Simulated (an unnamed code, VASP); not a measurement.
# Cross-check of Cs2Se between VASP and the unnamed code

Wanted: the spread between two codes on one cell, functional and k mesh. The cell comes out of the VASP series on this material, whose earlier steps may have relaxed, scaled or displaced it; both programs get it as it stands.

Method: plane waves, with VASP 6.6.1 beside it; single point at LDA, band structure at LDA, spin-orbit coupling and band structure at LDA, in the unnamed code.

### 1. The starting structure

It takes space group P-3m1 (No. 164, trigonal). The conventional cell has a = 5.505 Å, b = 5.505 Å, c = 6.626 Å, α = 90.00°, β = 90.00°, γ = 120.00°. Nearest to Cs lie 3 Se at 3.48 Å. Nearest to Se lie 6 Cs at 3.48 Å. Farther neighbours and most contacts between anions are not listed.

Structure file:

```cif
data_structure
_symmetry_space_group_name_H-M 'P 1'
_symmetry_Int_Tables_number 1
_cell_length_a 5.5050
_cell_length_b 5.5050
_cell_length_c 6.6264
_cell_angle_alpha 90.000
_cell_angle_beta 90.000
_cell_angle_gamma 120.000
_cell_volume 173.91
loop_
_atom_site_label
_atom_site_type_symbol
_atom_site_fract_x
_atom_site_fract_y
_atom_site_fract_z
_atom_site_occupancy
Cs1 Cs 0.66667 0.33333 0.78571 1
Cs2 Cs 0.33333 0.66667 0.21429 1
Se3 Se 0.00000 0.00000 0.00000 1
```

### 2. VASP: single point, LDA

With cell and atoms fixed, the geometry can't cause a difference; cores, projectors, grids and the points listed under the comparison can.

Lines of VASP's logs that name or quote its potential files are left out.

Input file INCAR:

```
SYSTEM = Cs2Se
PREC = Accurate
ENCUT = 400
EDIFF = 1E-08
NELM = 100
ISMEAR = 0
SIGMA = 0.02
LREAL = .FALSE.
ALGO = Normal
GGA = CA
NBANDS = 18
LORBIT = 11
LWAVE = .FALSE.
LCHARG = .FALSE.
KPAR = 4
```

Input file POSCAR:

```
Cs2Se
1.0
    5.5050069140      0.0000000000      0.0000000000
   -2.7525034570      4.7674758360      0.0000000000
    0.0000000000      0.0000000000      6.6264140000
Cs Se
2 1
Direct
    0.6666666670      0.3333333330      0.7857068537
    0.3333333330      0.6666666670      0.2142931463
    0.0000000000      0.0000000000      0.0000000000
```

Input file KPOINTS:

```
Automatic mesh
0
Gamma
6 6 4
0 0 0
```

Input file KPOINTS_OPT:

```
points round the band edges
26
Reciprocal
  0.5000000000  -0.0000000000   0.0000000000 1
  0.0000000000   0.0000000000   0.0000000000 1
  0.4929908075   0.0035045962   0.0000000000 1
  0.5070091925  -0.0035045962   0.0000000000 1
  0.5000000000  -0.0060701388   0.0000000000 1
  0.5000000000   0.0060701388   0.0000000000 1
  0.5000000000   0.0000000000  -0.0084370123 1
  0.5000000000   0.0000000000   0.0084370123 1
  0.4737155281   0.0131422359   0.0000000000 1
  0.5262844719  -0.0131422359   0.0000000000 1
  0.5000000000  -0.0227630204   0.0000000000 1
  0.5000000000   0.0227630204   0.0000000000 1
  0.5000000000   0.0000000000  -0.0316387963 1
  0.5000000000   0.0000000000   0.0316387963 1
 -0.0070091925   0.0035045962   0.0000000000 1
  0.0070091925  -0.0035045962   0.0000000000 1
  0.0000000000  -0.0060701388   0.0000000000 1
  0.0000000000   0.0060701388   0.0000000000 1
  0.0000000000   0.0000000000  -0.0084370123 1
  0.0000000000   0.0000000000   0.0084370123 1
 -0.0262844719   0.0131422359   0.0000000000 1
  0.0262844719  -0.0131422359   0.0000000000 1
  0.0000000000  -0.0227630204   0.0000000000 1
  0.0000000000   0.0227630204   0.0000000000 1
  0.0000000000   0.0000000000  -0.0316387963 1
  0.0000000000   0.0000000000   0.0316387963 1
```

The projector-augmented-wave data sets are Cs_sv and Se (LDA family, release 64).

On the command line:

```console
$ mpirun -np 4 vasp_std
```

Numbers of over 12 decimals in the logs are rounded to 6 here.

The log of the run:

```text
[banner, memory and clock lines left out]
running    4 mpi-ranks, on    1 nodes
 distrk:  each k-point on    1 cores,    4 groups
 distr:  one band on    1 cores,    1 groups

 POSCAR found type information on POSCAR CsSe
 POSCAR found :  2 types and       3 ions
 LDA part: xc-table for (Slater(with rela. corr.)+CA(PZ))
 , standard interpolation
 POSCAR, INCAR and KPOINTS ok, starting setup
 FFT: planning ... GRIDC
 FFT: planning ... GRID_SOFT
 FFT: planning ... GRID
 WAVECAR not read
 entering main loop
       N       E                     dE             d eps       ncg     rms          rms(c)
DAV:   1     0.137833533462E+03    0.13783E+03   -0.78410E+03   864   0.852E+02
DAV:   2     0.298208964133E+01   -0.13485E+03   -0.13134E+03  1126   0.169E+02
DAV:   3    -0.108364823038E+02   -0.13819E+02   -0.13802E+02   948   0.603E+01
DAV:   4    -0.110255048950E+02   -0.18902E+00   -0.18898E+00  1248   0.865E+00
DAV:   5    -0.110269372658E+02   -0.14324E-02   -0.14323E-02  1088   0.685E-01    0.376E+00
DAV:   6    -0.939338502551E+01    0.16336E+01   -0.38101E+00   922   0.589E+00    0.196E+00
DAV:   7    -0.912734446578E+01    0.26604E+00   -0.14291E+00  1112   0.375E+00    0.115E+00
DAV:   8    -0.910831630881E+01    0.19028E-01   -0.20762E-01   974   0.165E+00    0.391E-01
DAV:   9    -0.910257926459E+01    0.57370E-02   -0.28935E-01  1010   0.169E+00    0.448E-01
DAV:  10    -0.909448409260E+01    0.80952E-02   -0.30473E-02   938   0.674E-01    0.143E-01
DAV:  11    -0.909454008338E+01   -0.55991E-04   -0.19423E-02   962   0.376E-01    0.737E-02
DAV:  12    -0.909417831929E+01    0.36176E-03   -0.32115E-03   944   0.202E-01    0.119E-02
DAV:  13    -0.909419938864E+01   -0.21069E-04   -0.18840E-04  1092   0.564E-02    0.968E-03
DAV:  14    -0.909419932337E+01    0.65271E-07   -0.33117E-06  1106   0.925E-03    0.442E-03
DAV:  15    -0.909419816254E+01    0.11608E-05   -0.56668E-06   966   0.779E-03    0.125E-03
DAV:  16    -0.909419819113E+01   -0.28591E-07   -0.95077E-07   972   0.407E-03    0.823E-04
DAV:  17    -0.909419817858E+01    0.12551E-07   -0.92583E-08  1032   0.112E-03    0.567E-04
DAV:  18    -0.909419818020E+01   -0.16244E-08   -0.64307E-09   738   0.402E-04
   1 F= -.90941982E+01 E0= -.90941982E+01  d E =-.104604E-18
 Start KPOINTS_OPT (optional k-point list driver)
k-point batch [1-24\26]
       N       E                     dE             ncg
DAV:   1    -0.151910125350E+04   -0.77361E+04      864
DAV:   2    -0.464057076201E+04   -0.31215E+04     1078
DAV:   3    -0.499901372752E+04   -0.35844E+03      958
DAV:   4    -0.500501229737E+04   -0.59986E+01     1288
DAV:   5    -0.500504606730E+04   -0.33770E-01     1076
DAV:   6    -0.500504645600E+04   -0.38871E-03     1216
DAV:   7    -0.500504646160E+04   -0.55975E-05     1130
DAV:   8    -0.500504646169E+04   -0.92066E-07     1184
DAV:   9    -0.500504646170E+04   -0.15352E-08      962
k-point batch [25-26\26]
       N       E                     dE             ncg
DAV:   1     0.578482621464E+04   -0.28991E+03       72
DAV:   2     0.550721838785E+04   -0.27761E+03       92
DAV:   3     0.547603442194E+04   -0.31184E+02       78
DAV:   4     0.547552554043E+04   -0.50888E+00      112
DAV:   5     0.547552238011E+04   -0.31603E-02       88
DAV:   6     0.547552233904E+04   -0.41075E-04      104
DAV:   7     0.547552233843E+04   -0.61374E-06       96
DAV:   8     0.547552233842E+04   -0.10278E-07      104
DAV:   9     0.547552233842E+04   -0.16371E-09       72
```

OUTCAR, selected parts (step 2):

```text
ion  position               nearest neighbor table
   1  0.667  0.333  0.786-
   2  0.333  0.667  0.214-
   3  0.000  0.000  0.000-

  LATTYP: Found a hexagonal cell.
 ALAT       =     5.5050069140
 C/A-ratio  =     1.2037067534

 Subroutine GETGRP returns: Found 12 space group operations
 (whereof 12 operations were pure point group operations)

The static configuration has the point symmetry D_3d.

 Found     24 irreducible k-points:

   k-points           NKPTS =     24   k-points in BZ     NKDIM =     24   number of bands    NBANDS=     18

   dimension x,y,z NGX =    36 NGY =   36 NGZ =   48
   dimension x,y,z NGXF=    72 NGYF=   72 NGZF=   96

   ENCUT  =  400.0 eV  29.40 Ry    5.42 a.u.   8.98  8.98 10.81*2*pi/ulx,y,z

   NELECT =      24.0000    total number of electrons

 k-points in reciprocal lattice and weights: Automatic mesh
   0.00000000  0.00000000  0.00000000       0.007
   0.16666667  0.00000000  0.00000000       0.042
   0.33333333 -0.00000000  0.00000000       0.042
   0.50000000 -0.00000000  0.00000000       0.021
   0.16666667  0.16666667  0.00000000       0.042
   0.33333333  0.16666667  0.00000000       0.083
   0.33333333  0.33333333  0.00000000       0.014
   0.00000000  0.00000000  0.25000000       0.014
   0.16666667  0.00000000  0.25000000       0.042
[...]
0.33333333  0.16666667  0.50000000       0.083
   0.33333333  0.33333333  0.50000000       0.014

 average (electrostatic) potential at core
       1 -49.9587       2 -49.9587       3 -61.9580

 E-fermi :   0.1034

 k-point     1 :       0.0000    0.0000    0.0000
  band No.  band energies     occupation
    ...
      8      -8.1674      2.00000
      9      -8.1674      2.00000
     10      -0.5948      2.00000
     11      -0.4538      2.00000
     12      -0.4538      2.00000
     13       1.0525      0.00000
     14       3.7204      0.00000
     15       4.2145      0.00000
     16       4.2145      0.00000
     17       4.8737      0.00000
    ...

 k-point     2 :       0.1667    0.0000    0.0000
  band No.  band energies     occupation
    ...
      8      -8.1458      2.00000
      9      -8.0816      2.00000
     10      -0.5984      2.00000
     11      -0.4528      2.00000
     12      -0.3840      2.00000
     13       1.5072      0.00000
     14       3.1901      0.00000
     15       3.9874      0.00000
     16       4.1880      0.00000
     17       4.9140      0.00000
    ...

 k-point     3 :       0.3333   -0.0000    0.0000
  band No.  band energies     occupation
    ...
      8      -8.1188      2.00000
      9      -8.0256      2.00000
     10      -0.6584      2.00000
     11      -0.2464      2.00000
     12      -0.1712      2.00000
     13       2.2459      0.00000
     14       2.7656      0.00000
     15       3.2937      0.00000
     16       4.2245      0.00000
     17       5.3631      0.00000
    ...

  Total       -0.8768832     -0.8768832     -0.3531175      0.0000000      0.0000000     -0.0000000
  in kB       -8.0784381     -8.0784381     -3.2531562      0.0000000      0.0000000     -0.0000000
  external PRESSURE =      -6.4700108 kB  Pullay stress =       0.0000000 kB

  energy-cutoff  :      400.00
  volume of cell :      173.91
      direct lattice vectors                 reciprocal lattice vectors
     5.505006914  0.000000000  0.000000000     0.181652815  0.104877301  0.000000000
    -2.752503457  4.767475836  0.000000000     0.000000000  0.209754603  0.000000000
     0.000000000  0.000000000  6.626414000     0.000000000  0.000000000  0.150911187

 POSITION                                       TOTAL-FORCE (eV/Angst)
 -----------------------------------------------------------------------------------
      2.75250      1.58916      5.20642        -0.000000      0.000000     -0.003101
     -0.00000      3.17832      1.42000         0.000000     -0.000000      0.003101
      0.00000      0.00000      0.00000        -0.000000      0.000000      0.000000
 -----------------------------------------------------------------------------------
    total drift:                                0.000000     -0.000000     -0.000000

  FREE ENERGIE OF THE ION-ELECTRON SYSTEM (eV)
  ---------------------------------------------------
  free  energy   TOTEN  =        -9.0941981802 eV

  energy  without entropy=       -9.0941981802  energy(sigma->0) =       -9.09419818

 total charge
# of ion       s       p       d       tot
------------------------------------------
    1        1.844   4.662   0.052   6.559
    2        1.844   4.662   0.052   6.559
    3        1.447   2.377   0.002   3.826
--------------------------------------------------
tot          5.136  11.702   0.107  16.944

[... 3 further parts left out ...]
```

The run ends at a pressure of -0.65 GPa, with forces up to 0.0031 eV/Å.

### 3. The unnamed code: single point, LDA

The unnamed code runs on its default PAW (the set named soft_2) files.

The same cell, functional (in two slightly different forms), mesh and smearing now go to the unnamed code, which takes its cutoff from its data sets.

Input file input.yaml:

```yaml
crystal:
  lattice:
    - [5.505006914, 0.0, 0.0]
    - [-2.752503457, 4.767475836, 0.0]
    - [0.0, 0.0, 6.626414]
  atoms:
    - { symbol: Cs, position: [0.666666667, 0.333333333, 0.7857068537] }
    - { symbol: Cs, position: [0.333333333, 0.666666667, 0.2142931463] }
    - { symbol: Se, position: [0.0, 0.0, 0.0] }
hamiltonian:
  xc: lda
  pseudopotentials: { kind: paw }
kpoints:
  mp_grid: { grid: [6, 6, 4] }
scf:
  occupations: { method: gaussian, width: 0.02 }
  n_extra_bands: 4
output:
  forces: true
  stress: true
  eigenvalues: true
```

On the command line:

```console
$ dft run input.yaml --threads 2 --pin off --max-ram 4608MiB --backend cpu --events-out ev --progress --plain --runs-dir out
```

The log of the run:

```text
scf.n_extra_bands = 4 over 17 filled bands (N_el = 34.0): the run solves 21 bands
Engine: dft, aarch64-unknown-linux-gnu
Pseudopotentials: kind: paw
Pseudopotential: Cs, paw, valence charge 9, recommended cutoff 420 eV (normal), Cs.paw
Pseudopotential: Se, paw, valence charge 16, recommended cutoff 420 eV (normal), Se.paw
Functional definition: SPW92
  exchange = slater_x
  correlation = pw_c
Crystal: 3 atoms, lattice volume = 173.910 Å³
Basis set: ecut = 420 eV, 3389 PW (Γ)
Bands: 21, of which v1, the nominal top of the filled ones, is band 17 counted from 1 (16 counted from 0)
Symmetry: 12 space group operations
Space group: P-3m1 (ITA 164), of the structure as read, at distance tolerance 5.6e-5 Å
k-points: 24 of 144
Non-local potential: Cs, projectors of the file, l = 0: 3, l = 1: 2, l = 2: 2, l = 3: 2
Non-local potential: Se, projectors of the file, l = 0: 2, l = 1: 2, l = 2: 3, l = 3: 1
PAW form: soft (Blöchl's): semilocal exchange-correlation on the pseudo side does not see the compensation charge
PAW frozen core: Cs, regenerated for the run's functional, and the local potential with it (the file was generated under x = pbe(κ = 0.804, μ = 0.219515), c = pbe(β = 0.066725))
PAW frozen core: Se, regenerated for the run's functional, and the local potential with it (the file was generated under x = pbe(κ = 0.804, μ = 0.219515), c = pbe(β = 0.066725))
PAW one-centre angular grid: Cs, 194 points (default); XC on 64 Gauss nodes
PAW one-centre angular grid: Se, 590 points (default); XC on 64 Gauss nodes
Initial density: superposition of atomic densities (neutral atoms: chi_scale 0, normalization atom), corrected by the library's trained network
Initial wavefunctions: pseudopotential atomic-orbital guess
Functional: x = slater, c = lda
SCF iter   1: F=—  HF=-16395.951211 eV  |F-HF|=—  |Δ(HF+E_count)|=         —  Δρ=3.27e-3  dr2=1.93e-2  ethr=1.77e-3  ⟨swp⟩=7.5  Hψ=2728  notcnv=0
preconditioner: auto → Resta (q_TF=auto, 2.079 Å⁻¹)  ε∞=2.8  [insulator: Δε(μ)=1.063 eV  Ē_g=9.486 eV  σ=0.020 eV  W_gap=1.00  n_scr=22 (ndim 8)  ℏωp=12.6 eV  f_vac=0.254  D(μ)=0.00/eV (n_scr^D=0)  ε∞_Penn≈2.8]
SCF iter   2: F=—  HF=-16395.944739 eV  |F-HF|=—  |Δ(HF+E_count)|=   6.47e-3  Δρ=1.56e-3  dr2=3.22e-3  ethr=5.68e-5  ⟨swp⟩=2.5  Hψ=1003  notcnv=0
SCF iter   3: F=—  HF=-16395.943937 eV  |F-HF|=—  |Δ(HF+E_count)|=   8.02e-4  Δρ=3.40e-4  dr2=1.80e-4  ethr=9.47e-6  ⟨swp⟩=2.0  Hψ=848  notcnv=0
SCF iter   4: F=—  HF=-16395.943930 eV  |F-HF|=—  |Δ(HF+E_count)|=   6.93e-6  Δρ=7.91e-5  dr2=2.84e-5  ethr=5.29e-7  ⟨swp⟩=2.0  Hψ=744  notcnv=0
SCF iter   5: F=—  HF=-16395.943955 eV  |F-HF|=—  |Δ(HF+E_count)|=   2.48e-5  Δρ=2.61e-5  dr2=2.09e-6  ethr=8.35e-8  ⟨swp⟩=2.0  Hψ=912  notcnv=0
SCF iter   6: F=—  HF=-16395.943955 eV  |F-HF|=—  |Δ(HF+E_count)|=   2.83e-7  Δρ=1.17e-5  dr2=4.11e-7  ethr=6.15e-9  ⟨swp⟩=2.0  Hψ=912  notcnv=0
SCF iter   7: F=-16395.943955 eV  HF=-16395.943955 eV  |F-HF|=2.63e-8  |Δ(HF+E_count)|=   3.24e-7  Δρ=2.58e-6  dr2=3.04e-8  ethr=2.94e-10  ⟨swp⟩=5.3  Hψ=2261  notcnv=0
SCF 1 converged in 7 iterations: F = -16395.943955 eV  dr2 = 3.04e-8
  greatest PAW one-centre occupation: 1.000 electrons in one spin orbital (limit 2), on the Se atom at site 2 (counted from 0), in its partial waves of l = 2
SCF converged after 7 iterations
Free energy (F): -16395.943955 eV
Harris-Foulkes:  -16395.943955 eV  (|F-HF|=2.63e-8)
Internal energy: -16395.943955 eV  (E = F + TS)
E sigma→0 (E₀):  -16395.943955 eV
Fermi energy:    3.391325 eV
--- Per-component energies (eV) ---
  E_band       = -564.183202
  E_kinetic    = 405.480562
  E_local      = -4210.028617  (includes V_loc(G=0)·N_el)
  E_nonlocal   = -524.224036
  E_hartree    = 1975.070767
  E_xc         = -450.016090
  E_vxc        = -352.819774  (∫ρ·V_xc dr)
  E_paw        = -11632.728137  (= ΣΔE_a)
  E_vpaw       = 167.267439  (= ΣTr[D̂ρ^β])
  E_aug_tail   = -0.000608  (compensation charges beyond the density's cutoff)
  E_ewald      = -1962.256272
  E_core_change = 2.758475  (= ΣΔE_core)
  E_smearing   = -0.000000  (= −TS)
  E_closure    = -0.000000  (closes the sum)
  Σ components = -16395.943955   (vs F -16395.943955, Δ=0.00e0)
--- Forces (eV/Å), atoms counted from 1 ---
  atom   1  Cs     0.00000000     0.00000000     0.01375929
  atom   2  Cs    -0.00000000    -0.00000000    -0.01375929
  atom   3  Se     0.00000000     0.00000000     0.00000000
  max |Σ_I F_I| component: 4.63e-18 eV/Å
--- Stress (GPa, compression-positive) ---
       -0.880639       0.000000       0.000000
        0.000000      -0.880639      -0.000000
        0.000000      -0.000000      -0.356442
  P = ⅓ Tr σ = -0.7059 GPa (-7.059 kbar)
--- Band table (eV; the first three rows and the last of 24) ---
  k-point 0: bands = [... 13 lower, -5.2893, 2.2848, 2.4246, 2.4246, 3.9215, 6.5823, 7.1037, 7.1037]
  k-point 1: bands = [... 13 lower, -5.3073, 2.1779, 2.4073, 2.4073, 4.4408, 6.6948, 6.7949, 6.7949]
  k-point 2: bands = [... 13 lower, -5.3287, 2.0948, 2.3904, 2.3904, 5.4982, 5.9241, 6.5781, 6.5781]
  k-point 23: bands = [... 13 lower, -5.1131, 2.5492, 2.5492, 2.6703, 6.1026, 6.1026, 6.5561, 7.1154]
```

The job ended after 2.7 s (2 threads of Arm Neoverse V2, shared host; peak memory 0.42 GiB; 5 s of CPU time).

The run ends at a pressure of -0.71 GPa, with forces up to 0.014 eV/Å.

### 4. Comparison

Known differences besides the PAW data sets themselves: the two LDA forms differ slightly; the data sets hold 34 valence electrons in the unnamed code (default PAW (the set named soft_2) files) and 24 in VASP; the cutoff is 420 eV in the unnamed code and 400 eV in VASP; the unnamed code makes its cores anew for this functional, VASP keeps those of its LDA data sets. Total energies have different zeros and are not compared.

Both answers:

| quantity | unnamed code | VASP | difference |
| --- | --- | --- | --- |
| pressure (GPa) | -0.71 | -0.65 | -0.06 |
| gap on the k mesh (eV) | 1.061 | 1.068 | -0.007 |

At this near-relaxed geometry the largest component of a force difference is 17 meV/Å.

### 5. The unnamed code: band structure, LDA, spin-orbit coupling

Levels along a path test the potential and the projectors away from the mesh points.

The cell comes out of the VASP series on this material, whose earlier steps may have relaxed, scaled or displaced it; both programs get it as it stands.

input.yaml, the sections that differ from step 3:

```yaml
hamiltonian:
  xc: lda
  pseudopotentials: { kind: paw_fr }
magnetization:
  noncollinear: true
  spin_orbit: true
kpoints:
  mp_grid: { grid: [6, 6, 4] }
  band_path:
    path:
      - [0.0, 0.0, 0.0]
      - [0.13333, 0.0, 0.0]
      - [0.3, 0.0, 0.0]
      - [0.46667, 0.0, 0.0]
      - [0.5, 0.0, 0.0]
      - [0.46667, 0.06667, 0.0]
      - [0.41111, 0.17778, 0.0]
      - [0.35556, 0.28889, 0.0]
      - [0.28889, 0.28889, 0.0]
      - [0.17778, 0.17778, 0.0]
      - [0.06667, 0.06667, 0.0]
      - [0.0, 0.0, 0.03333]
      - [0.0, 0.0, 0.2]
      - [0.0, 0.0, 0.36667]
      - [0.0, 0.0, 0.5]
      - [0.16667, 0.0, 0.5]
      - [0.3, 0.0, 0.5]
      - [0.46667, 0.0, 0.5]
      - [0.46667, 0.06667, 0.5]
      - [0.41111, 0.17778, 0.5]
      - [0.35556, 0.28889, 0.5]
      - [0.28889, 0.28889, 0.5]
      - [0.17778, 0.17778, 0.5]
      - [0.06667, 0.06667, 0.5]
      - [0.5, 0.0, 0.46667]
      - [0.5, 0.0, 0.3]
      - [0.5, 0.0, 0.13333]
      - [0.33333, 0.33333, 0.0]
      - [0.33333, 0.33333, 0.16667]
      - [0.33333, 0.33333, 0.33333]
      - [0.33333, 0.33333, 0.5]
    npoints: 1
scf:
  occupations: { method: gaussian, width: 0.02 }
  n_extra_bands: 14
# crystal, output: as in step 3
```

The log of the run:

```text
[...]
non-collinear run that drives no moment, with spin-orbit: no starting moment large enough to seed its density (crystal.atoms[].spin), no starting occupations that ask for one, no magnetisation constraint and no magnetic field, so the semilocal B_xc is pinned to zero
Crystal: 3 atoms, lattice volume = 173.910 Å³
Basis set: ecut = 420 eV, 3389 PW (Γ)
[...]
k-point 0: bands = [... 30 lower, 2.4138, 2.4138, 2.5296, 2.5296, 3.9193, 3.9193, 6.5790, 6.5790, ... 10 higher]
  k-point 1: bands = [... 30 lower, 2.3539, 2.3539, 2.5094, 2.5094, 4.4395, 4.4395, 6.6893, 6.6893, ... 10 higher]
  k-point 2: bands = [... 30 lower, 2.3177, 2.3177, 2.4898, 2.4898, 5.4935, 5.4935, 5.9212, 5.9212, ... 10 higher]
  k-point 23: bands = [... 30 lower, 2.6118, 2.6118, 2.7174, 2.7174, 6.0575, 6.0575, 6.1302, 6.1302, ... 10 higher]
[key lines of the parts left out:]
SCF converged after 8 iterations
Magnetization: |M| = 0.0000 μB,  M = (+0.0000, +0.0000, +0.0000) μB
Free energy (F): -16404.306104 eV
Fermi energy:    3.405087 eV
P = ⅓ Tr σ = -0.7121 GPa (-7.121 kbar)
```

It took 46 s on 2 threads; peak memory 0.8 GiB; 90 s of CPU time.

[end of part 1 of 2]

[Lines on the potential files, build, host, timing and source positions are cut from VASP's logs without a mark.]

[Logs are printed without paths, hosts, clocks, repeated set-up lines and the standing remarks that a program may print on its own settings, such as how far it seeks lower states.]

[Hosts, paths, dates, database ids (printed as entryN), source tags and the programs' standing remarks are cut or masked in the printed files.]
